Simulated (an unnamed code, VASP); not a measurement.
## BN: VASP beside the unnamed code

Wanted: the spread between two codes on one cell, functional and k mesh. The cell is taken from a series of runs on this material, whose earlier steps may have relaxed, scaled, displaced or heated it; both programs get it as it stands.

Main program and level: unnamed code; plane waves, with VASP 6.6.1 beside it; LDA.

## (1) Set-up

The structure is trigonal, space group R3m (No. 160). Conventional cell: a = 2.489 Å, b = 2.489 Å, c = 9.681 Å, α = 90.00°, β = 90.00°, γ = 120.00°. Nearest to B lie 3 N at 1.44 Å. N has 3 B at 1.44 Å nearest. Farther neighbours and most contacts between anions are not listed.

## (2) VASP: relaxation of cell and atoms, LDA

The relaxed volume is the usual yardstick between codes: in a stiff, nearly cubic crystal its relative difference is about their pressure difference at one cell divided by the bulk modulus.

Lines of VASP's logs that name or quote its potential files are left out.

The input, INCAR:

```
SYSTEM = BN
PREC = Accurate
ENCUT = 600
EDIFF = 1E-07
NELM = 120
ISMEAR = 0
SIGMA = 0.01
LREAL = .FALSE.
ALGO = Normal
GGA = CA
NBANDS = 10
LORBIT = 11
LWAVE = .FALSE.
LCHARG = .FALSE.
ISIF = 3
IBRION = 2
NSW = 80
EDIFFG = -0.005
LASPH = .TRUE.
GGA_COMPAT = .FALSE.
NELMIN = 4
EFERMI = MIDGAP
```

The input, POSCAR:

```
BN
1.0
    1.2442990000      0.7183960000      3.2270080000
   -1.2442990000      0.7183960000      3.2270080000
    0.0000000000     -1.4367930000      3.2270080000
B N
1 1
Direct
    0.0002634019      0.0002634019      0.0002634018
    0.6673037376      0.6673037376      0.6673032731
```

The input, KPOINTS:

```
Automatic mesh
0
Gamma
12 12 12
0 0 0
```

Potentials, in the order of the species: B and N (LDA family, release 64).

Command:

```sh
> mpirun -np 1 vasp_std
```

Numbers of over 12 decimals in the logs are rounded to 6 here.

What it wrote:

```text
[banner, memory and clock lines left out]
running    1 mpi-ranks, on    1 nodes
 distrk:  each k-point on    1 cores,    1 groups
 distr:  one band on    1 cores,    1 groups

 POSCAR found type information on POSCAR B N
 POSCAR found :  2 types and       2 ions
 LDA part: xc-table for (Slater(with rela. corr.)+CA(PZ))
 , standard interpolation
 POSCAR, INCAR and KPOINTS ok, starting setup
 FFT: planning ... GRIDC
 FFT: planning ... GRID_SOFT
 FFT: planning ... GRID
 WAVECAR not read
 entering main loop
       N       E                     dE             d eps       ncg     rms          rms(c)
DAV:   1     0.149325722249E+02    0.14933E+02   -0.51001E+03  3828   0.842E+02
DAV:   2    -0.205533565326E+02   -0.35486E+02   -0.34061E+02  4582   0.167E+02
DAV:   3    -0.213184267883E+02   -0.76507E+00   -0.76357E+00  4574   0.231E+01
DAV:   4    -0.213204508431E+02   -0.20241E-02   -0.20240E-02  4308   0.140E+00
DAV:   5    -0.213204583682E+02   -0.75251E-05   -0.75251E-05  4490   0.753E-02    0.788E+00
DAV:   6    -0.195491176008E+02    0.17713E+01   -0.60690E+00  4028   0.145E+01    0.351E+00
DAV:   7    -0.193517096418E+02    0.19741E+00   -0.21547E-01  4316   0.357E+00    0.207E+00
DAV:   8    -0.192944390991E+02    0.57271E-01   -0.14636E-01  4282   0.245E+00    0.234E-01
DAV:   9    -0.192940210846E+02    0.41801E-03   -0.24285E-03  4108   0.445E-01    0.130E-01
DAV:  10    -0.192939993989E+02    0.21686E-04   -0.15890E-04  4310   0.122E-01    0.219E-02
DAV:  11    -0.192940018660E+02   -0.24670E-05   -0.56767E-06  4296   0.174E-02    0.134E-02
DAV:  12    -0.192940016298E+02    0.23611E-06   -0.18909E-06  4198   0.920E-03    0.426E-04
DAV:  13    -0.192940016347E+02   -0.48622E-08   -0.37760E-08  2224   0.197E-03
   1 F= -.19294002E+02 E0= -.19294002E+02  d E =-.192940E+02
[...]
2 F= -.19293932E+02 E0= -.19293932E+02  d E =0.696265E-04
[...]
3 F= -.19294038E+02 E0= -.19294038E+02  d E =-.367796E-04
[...]
4 F= -.19294055E+02 E0= -.19294055E+02  d E =-.163675E-04
[...]
5 F= -.19294097E+02 E0= -.19294097E+02  d E =-.581564E-04
 curvature:  -2.69 expect dE=-0.281E-04 dE for cont linesearch -0.242E-04
 ZBRENT: increasing intervall
 opt :   8.7426  next Energy=   -19.294149 (dE=-0.111E-03)
 bond charge predicted
       N       E                     dE             d eps       ncg     rms          rms(c)
DAV:   1    -0.192954655624E+02   -0.13690E-02   -0.42781E-02  3936   0.155E+00    0.181E-01
DAV:   2    -0.192943920011E+02    0.10736E-02   -0.28747E-03  4072   0.328E-01    0.679E-02
DAV:   3    -0.192941871495E+02    0.20485E-03   -0.29446E-04  4252   0.121E-01    0.277E-02
DAV:   4    -0.192941468332E+02    0.40316E-04   -0.81700E-05  4330   0.588E-02    0.737E-03
DAV:   5    -0.192941463222E+02    0.51096E-06   -0.22468E-06  4338   0.114E-02    0.303E-03
DAV:   6    -0.192941462559E+02    0.66312E-07   -0.26301E-07  4058   0.374E-03
   6 F= -.19294146E+02 E0= -.19294146E+02  d E =-.107842E-03
 curvature:  -5.83 expect dE=-0.199E-04 dE for cont linesearch -0.753E-05
 trial: gam=-0.11029 g(F)=  0.161E-05 g(S)=  0.179E-05 ort = 0.525E-05 (trialstep = 0.245E+01)
 search vector abs. value=  0.251E-05
 reached required accuracy - stopping structural energy minimisation
```

Parts of OUTCAR (step 2):

```text
ion  position               nearest neighbor table
   1  0.000  0.000  0.000-   2 1.44   2 1.44   2 1.44
   2  0.667  0.667  0.667-   1 1.44   1 1.44   1 1.44

  LATTYP: Found a trigonal (rhomboedric) cell.
 ALAT       =     3.5324146764
 COS(alpha) =     0.7518375096

 Subroutine GETGRP returns: Found  6 space group operations
 (whereof  6 operations were pure point group operations)

The static configuration has the point symmetry C_3v.

 Found    189 irreducible k-points:

   k-points           NKPTS =    189   k-points in BZ     NKDIM =    189   number of bands    NBANDS=     10

   dimension x,y,z NGX =    28 NGY =   28 NGZ =   28
   dimension x,y,z NGXF=    56 NGYF=   56 NGZF=   56

   ENCUT  =  600.0 eV  44.10 Ry    6.64 a.u.   7.06  7.06  7.06*2*pi/ulx,y,z

   NELECT =       8.0000    total number of electrons

 k-points in reciprocal lattice and weights: Automatic mesh
   0.00000000  0.00000000  0.00000000       0.001
   0.08333333  0.00000000 -0.00000000       0.003
   0.16666667  0.00000000  0.00000000       0.003
   0.25000000  0.00000000 -0.00000000       0.003
   0.33333333  0.00000000  0.00000000       0.003
   0.41666667  0.00000000  0.00000000       0.003
   0.50000000  0.00000000 -0.00000000       0.002
   0.08333333  0.08333333 -0.00000000       0.003
   0.16666667  0.08333333  0.00000000       0.007
[...]
-0.41666667  0.50000000  0.41666667       0.003
   0.50000000  0.50000000  0.50000000       0.001

 average (electrostatic) potential at core
       1 -33.7706       2 -64.3787

 E-fermi :   4.4985

 k-point     1 :       0.0000    0.0000    0.0000
  band No.  band energies     occupation
      1     -15.2229      2.00000
      2      -1.4890      2.00000
      3       1.2236      2.00000
      4       1.2236      2.00000
      5       7.6915      0.00000
      6      14.1982      0.00000
      7      14.1982      0.00000
      8      15.7211      0.00000
      9      17.8186      0.00000
    ...

 k-point     2 :       0.0833    0.0000   -0.0000
  band No.  band energies     occupation
      1     -15.0817      2.00000
      2      -1.3473      2.00000
      3       0.6612      2.00000
      4       0.9627      2.00000
      5       7.9779      0.00000
      6      14.1294      0.00000
      7      14.7969      0.00000
      8      15.2425      0.00000
      9      18.2422      0.00000
    ...

 k-point     3 :       0.1667    0.0000    0.0000
  band No.  band energies     occupation
      1     -14.6656      2.00000
      2      -0.9553      2.00000
      3      -0.7272      2.00000
      4       0.3279      2.00000
      5       8.7287      0.00000
      6      13.8321      0.00000
      7      14.1510      0.00000
      8      16.4228      0.00000
      9      19.2352      0.00000
    ...

  Total       -0.0026809     -0.0026809     -0.0077371      0.0000000      0.0000000     -0.0000000
  in kB       -0.2495396     -0.2495396     -0.7201762      0.0000000      0.0000001     -0.0000000
  external PRESSURE =      -0.4064185 kB  Pullay stress =       0.0000000 kB

  energy-cutoff  :      600.00
  volume of cell :       17.21
      direct lattice vectors                 reciprocal lattice vectors
     1.244942083  0.718767286  3.205978909     0.401625109  0.231878374  0.103972428
    -1.244942083  0.718767286  3.205978909    -0.401625109  0.231878374  0.103972428
    -0.000000000 -1.437535566  3.205978908     0.000000000 -0.463756749  0.103972356

 POSITION                                       TOTAL-FORCE (eV/Angst)
 -----------------------------------------------------------------------------------
     -0.00000     -0.00000      0.00218        -0.000000     -0.000000      0.004089
     -0.00000      0.00000      6.41843         0.000000      0.000000     -0.004089
 -----------------------------------------------------------------------------------
    total drift:                               -0.000000     -0.000404     -0.000015

  FREE ENERGIE OF THE ION-ELECTRON SYSTEM (eV)
  ---------------------------------------------------
  free  energy   TOTEN  =       -19.2941462559 eV

  energy  without entropy=      -19.2941462559  energy(sigma->0) =      -19.29414626

 reached required accuracy - stopping structural energy minimisation

 total charge
# of ion       s       p       d       tot
------------------------------------------
    1        0.747   1.462   0.000   2.209
    2        1.214   2.777   0.000   3.991
--------------------------------------------------
tot          1.961   4.239   0.000   6.200

[... 3 further parts left out ...]
```

The run keeps the 6 symmetry operations of its start, so it cannot find a distortion of lower symmetry.

## (3) the unnamed code: relaxation of cell and atoms, LDA

The unnamed code runs on its default PAW (the set named soft_2) files.

The same cell, functional (in two slightly different forms) and mesh now go to the unnamed code, which takes its cutoff from its data sets.

The input, input.yaml:

```yaml
crystal:
  lattice:
    - [1.2442989851, 0.7183961946, 3.2270080147]
    - [-1.2442989851, 0.7183961946, 3.2270080147]
    - [0.0, -1.4367928675, 3.2270079082]
  atoms:
    - { symbol: B, position: [0.0002633663, 0.0002633663, 0.0002633663] }
    - { symbol: "N", position: [0.6673036337, 0.6673036337, 0.6673036337] }
kpoints:
  mp_grid: { grid: [12, 12, 12] }
hamiltonian:
  xc: lda
scf:
  occupations: { method: fixed }
output:
  forces: true
  stress: true
  eigenvalues: true
relax:
  adjacent_minimum: "off"
  f_tol: 0.001
  max_steps: 60
  cell: { stress_tol: 0.01 }
```

Command:

```sh
> dft run input.yaml --threads 2 --pin off --max-ram 5120MiB --backend cpu --events-out ev --progress --plain --runs-dir out
```

What it wrote:

```text
basis.fft_grid_basis auto: the FFT boxes are laid along the combinations [[1, 0, -1], [0, 1, -1], [0, 0, 1]] of the cell's own vectors, 2.489, 2.489 and 3.532 Å long. The dense box has 18×18×24 points. Along the cell's own vectors, as sized, it would have 24×24×24, 1.78 times as many. Of the 6 symmetry operations that the crystal satisfies within crystal.symmetry.tolerance (time reversal apart; of a slab, those that  [...]
Engine: dft, aarch64-unknown-linux-gnu
Pseudopotentials: kind: paw
Pseudopotential: B, paw, valence charge 3, recommended cutoff 420 eV (normal), B.paw
Pseudopotential: N, paw, valence charge 5, recommended cutoff 420 eV (normal), N.paw
Functional definition: SPW92
  exchange = slater_x
  correlation = pw_c
Crystal: 2 atoms, lattice volume = 17.308 Å³
Basis set: ecut = 420 eV, 311 PW (Γ), FFT grids on a1−a3, a2−a3, a3
Bands: 8, of which v1, the nominal top of the filled ones, is band 4 counted from 1 (3 counted from 0)
Symmetry: 6 space group operations
Space group: R3m (ITA 160), of the structure as read, at distance tolerance 2.6e-5 Å
k-points: 189 of 1728 (time reversal used)
Non-local potential: B, projectors of the file, l = 0: 2, l = 1: 2, l = 2: 1
Non-local potential: N, projectors of the file, l = 0: 2, l = 1: 2, l = 2: 1
PAW form: soft (Blöchl's): semilocal exchange-correlation on the pseudo side does not see the compensation charge
PAW frozen core: B, regenerated for the run's functional, and the local potential with it (the file was generated under x = pbe(κ = 0.804, μ = 0.219515), c = pbe(β = 0.066725))
PAW frozen core: N, regenerated for the run's functional, and the local potential with it (the file was generated under x = pbe(κ = 0.804, μ = 0.219515), c = pbe(β = 0.066725))
PAW one-centre angular grid: B, 110 points (default); XC on 64 Gauss nodes
PAW one-centre angular grid: N, 110 points (default); XC on 64 Gauss nodes
Initial density: superposition of atomic densities (neutral atoms: chi_scale 0, normalization atom), corrected by the library's trained network
Initial wavefunctions: pseudopotential atomic-orbital guess
Functional: x = slater, c = lda
SCF iter   1: F=—  HF=-526.351307 eV  |F-HF|=—  |Δ(HF+E_count)|=         —  Δρ=8.93e-3  dr2=1.26e-2  ethr=1.77e-3  ⟨swp⟩=3.9  Hψ=8453  notcnv=0  defer=323
preconditioner: auto → none  [insulator: Δε(μ)=3.935 eV  Ē_g=18.591 eV  n_scr=2 (ndim 8)  ℏωp=25.2 eV  f_vac=0.000  ε∞_Penn≈2.8]
SCF iter   2: F=—  HF=-526.348513 eV  |F-HF|=—  |Δ(HF+E_count)|=   2.79e-3  Δρ=4.21e-3  dr2=1.39e-3  ethr=1.58e-4  ⟨swp⟩=2.3  Hψ=3548  notcnv=0  defer=371
SCF iter   3: F=—  HF=-526.348123 eV  |F-HF|=—  |Δ(HF+E_count)|=   3.90e-4  Δρ=1.59e-3  dr2=1.85e-4  ethr=1.74e-5  ⟨swp⟩=2.3  Hψ=2496  notcnv=0  defer=371
SCF iter   4: F=—  HF=-526.348085 eV  |F-HF|=—  |Δ(HF+E_count)|=   3.83e-5  Δρ=2.61e-4  dr2=5.64e-6  ethr=2.32e-6  ⟨swp⟩=1.0  Hψ=1512  notcnv=0  defer=195
SCF iter   5: F=—  HF=-526.348084 eV  |F-HF|=—  |Δ(HF+E_count)|=   7.22e-7  Δρ=2.86e-5  dr2=6.63e-8  ethr=7.05e-8  ⟨swp⟩=2.2  Hψ=2234  notcnv=0  defer=3
SCF iter   6: F=-526.348084 eV  HF=-526.348084 eV  |F-HF|=3.48e-9  |Δ(HF+E_count)|=   9.56e-9  Δρ=9.36e-6  dr2=5.79e-9  ethr=8.29e-10  ⟨swp⟩=3.9  Hψ=7955  notcnv=0
SCF 1 converged in 6 iterations: F = -526.348084 eV  dr2 = 5.79e-9
  greatest PAW one-centre occupation: 0.793 electrons in one spin orbital (limit 2), on the N atom at site 1 (counted from 0), in its partial waves of l = 0
relax step   1: F+E_penalty+E_count = -526.34808412 eV  Δ(F+E_penalty+E_count) = +0.000e0 eV  max|allowed force component| = 3.638e-4 eV/Å  Δτ_max = 0.0000 Å  P = -0.012 GPa  Ω = 17.308 Å³  (6 SCF iters, dr2 threshold 1.00e-7 eV, accepted)
[...]
relax step   2: F+E_penalty+E_count = -526.34813168 eV  Δ(F+E_penalty+E_count) = -4.756e-5 eV  max|allowed force component| = 2.419e-4 eV/Å  Δτ_max = 0.0000 Å  P = -0.001 GPa  Ω = 17.299 Å³  energy of the carried Pulay correction = +4.647e-5 eV  (4 SCF iters, dr2 threshold 2.41e-9 eV, accepted)
[...]
relax step   3: F+E_penalty+E_count = -526.34808281 eV  Δ(F+E_penalty+E_count) = +4.887e-5 eV  max|allowed force component| = 2.520e-4 eV/Å  Δτ_max = 0.0000 Å  P = -0.006 GPa  Ω = 17.299 Å³  stress off target by 1.78e-2 GPa  SCF on the basis re-selected at this cell (its energy is not comparable with the rows above)  (4 SCF iters)
[...]
relax step   4: F+E_penalty+E_count = -526.34812052 eV  Δ(F+E_penalty+E_count) = -3.771e-5 eV  max|allowed force component| = 4.202e-5 eV/Å  Δτ_max = 0.0000 Å  P = -0.001 GPa  Ω = 17.292 Å³  energy of the carried Pulay correction = +3.727e-5 eV  (4 SCF iters, dr2 threshold 7.90e-10 eV, accepted)
[...]
relax step   5: F+E_penalty+E_count = -526.34807712 eV  Δ(F+E_penalty+E_count) = +4.339e-5 eV  max|allowed force component| = 2.547e-5 eV/Å  Δτ_max = 0.0000 Å  P = -0.003 GPa  Ω = 17.292 Å³  stress off target by 6.89e-3 GPa  SCF on the basis re-selected at this cell (its energy is not comparable with the rows above)  (4 SCF iters)
basis re-selected at this cell: Δ(F+E_penalty+E_count) = +4.339e-5 eV, ΔP = -0.002 GPa vs the last step (what re-selecting the basis moved, of the pressure what is left beyond the Pulay correction that the steps carried, after the strain that the cell walked since its last selection, with what the two solves' SCF thresholds leave and, on support functions, any second-order correction that the steps lacked; it is no m [...]
SCF converged after 4 iterations
Free energy (F): -526.348077 eV
Harris-Foulkes:  -526.348077 eV  (|F-HF|=9.09e-13)
Internal energy: -526.348077 eV  (E = F + TS)
E sigma→0 (E₀):  -526.348077 eV
Fermi energy:    4.861470 eV
--- Per-component energies (eV) ---
  E_band       = -17.807835
  E_kinetic    = 183.791986
  E_local      = -334.497690  (includes V_loc(G=0)·N_el)
  E_nonlocal   = 60.057444
  E_hartree    = 105.576420
  E_xc         = -91.273048
  E_vxc        = -113.825085  (∫ρ·V_xc dr)
  E_paw        = -191.855309  (= ΣΔE_a)
  E_vpaw       = -24.487427  (= ΣTr[D̂ρ^β])
  E_aug_tail   = 0.000094  (compensation charges beyond the density's cutoff)
  E_ewald      = -258.273853
  E_core_change = 0.125878  (= ΣΔE_core)
  E_smearing   = -0.000000  (= −TS)
  E_closure    = -0.000000  (closes the sum)
  Σ components = -526.348077   (vs F -526.348077, Δ=0.00e0)
--- Forces (eV/Å), atoms counted from 1 ---
  atom   1  B      0.00000000    -0.00000000     0.00002554
  atom   2  N      0.00000000     0.00000000    -0.00002541
  max |Σ_I F_I| component: 1.29e-7 eV/Å
--- Stress (GPa, compression-positive) ---
       -0.001105      -0.000000      -0.000000
       -0.000000      -0.001105       0.000000
        0.000000       0.000000      -0.006887
  P = ⅓ Tr σ = -0.0030 GPa (-0.030 kbar)
--- Band table (eV; the first three rows and the last of 189) ---
  k-point 0: bands = ["-12.8529", "0.8372", "3.6011", "3.6011", "10.0269", "16.6090", "16.6090", "18.0868"]
  k-point 1: bands = ["-12.7120", "0.9800", "3.0366", "3.3380", "10.3126", "16.5381", "17.2061", "17.6082"]
  k-point 2: bands = ["-12.2965", "1.3829", "1.6409", "2.7007", "11.0633", "16.2194", "16.5366", "18.8284"]
  k-point 188: bands = ["-12.4671", "-1.6613", "3.5740", "3.5740", "15.2834", "16.5086", "16.5086", "17.7228"]
--- Relaxed structure (3 steps of the walk, 3 accepted, 2 SCFs on fresh bases) ---
  F+E_penalty+E_count = -526.34807712 eV   max|allowed force component| = 2.547e-5 eV/Å   (the final SCF, on the basis selected at the relaxed cell)
  cell:  # Å, volume = 17.2921 Å³
    - [1.244299, 0.718396, 3.224099]
    - [-1.244299, 0.718396, 3.224099]
    - [0, -1.436792, 3.224099]
  atoms:
    - { symbol: B, position: [0.00025949, 0.00025949, 0.00025949] }
    - { symbol: N, position: [0.667308, 0.667308, 0.667308] }
```

Wall time 7.2 s (2 threads of Arm Neoverse V2, shared host).

The column dr2 measures how far the density is from self-consistency, as an energy; F and HF (Harris–Foulkes) agree once it is small.

## (4) Differences

Known differences besides the potentials themselves: the two LDA forms differ slightly; fixed occupations in the unnamed code, narrow Gaussian smearing in VASP; the cutoff is 420 eV in the unnamed code and 600 eV in VASP; VASP's log shows a relativistic correction to its local exchange, the unnamed code's none; the unnamed code adds a Pulay correction to the stress that steers its cell, VASP none. Total energies have different zeros and are not compared.

Both answers:

```csv
quantity,unnamed code,VASP,difference
volume (Å³),17.29,17.21,+0.46 %
"edge a after relaxation, in the typed setting (Å)",3.530,3.514,+0.46 %
```

## (5) Outcome

| Item | Value |
| --- | --- |
| difference in edge a after relaxation, in the typed setting (relaxation of cell and atoms, LDA) | 0.46 % |

What this shows: The difference in edge a after relaxation, in the typed setting is 0.46 % (relaxation of cell and atoms, LDA), within the 1.2 % picked in this series as the mark of a large difference, as far as the stopping tolerances let one tell. Such differences can come from data sets, numerical settings and the points named under the comparisons, not from the functional's error against experiment.

[Lines on the potential files, build, host, timing and source positions are cut from VASP's logs without a mark.]

[Logs are printed without paths, hosts, clocks, repeated set-up lines and the standing remarks that a program may print on its own settings, such as how far it seeks lower states.]

[Hosts, paths, dates, database ids (printed as entryN), source tags and the programs' standing remarks are cut or masked in the printed files.]

[VASP runs that did not converge can be left out without a line of their own.]
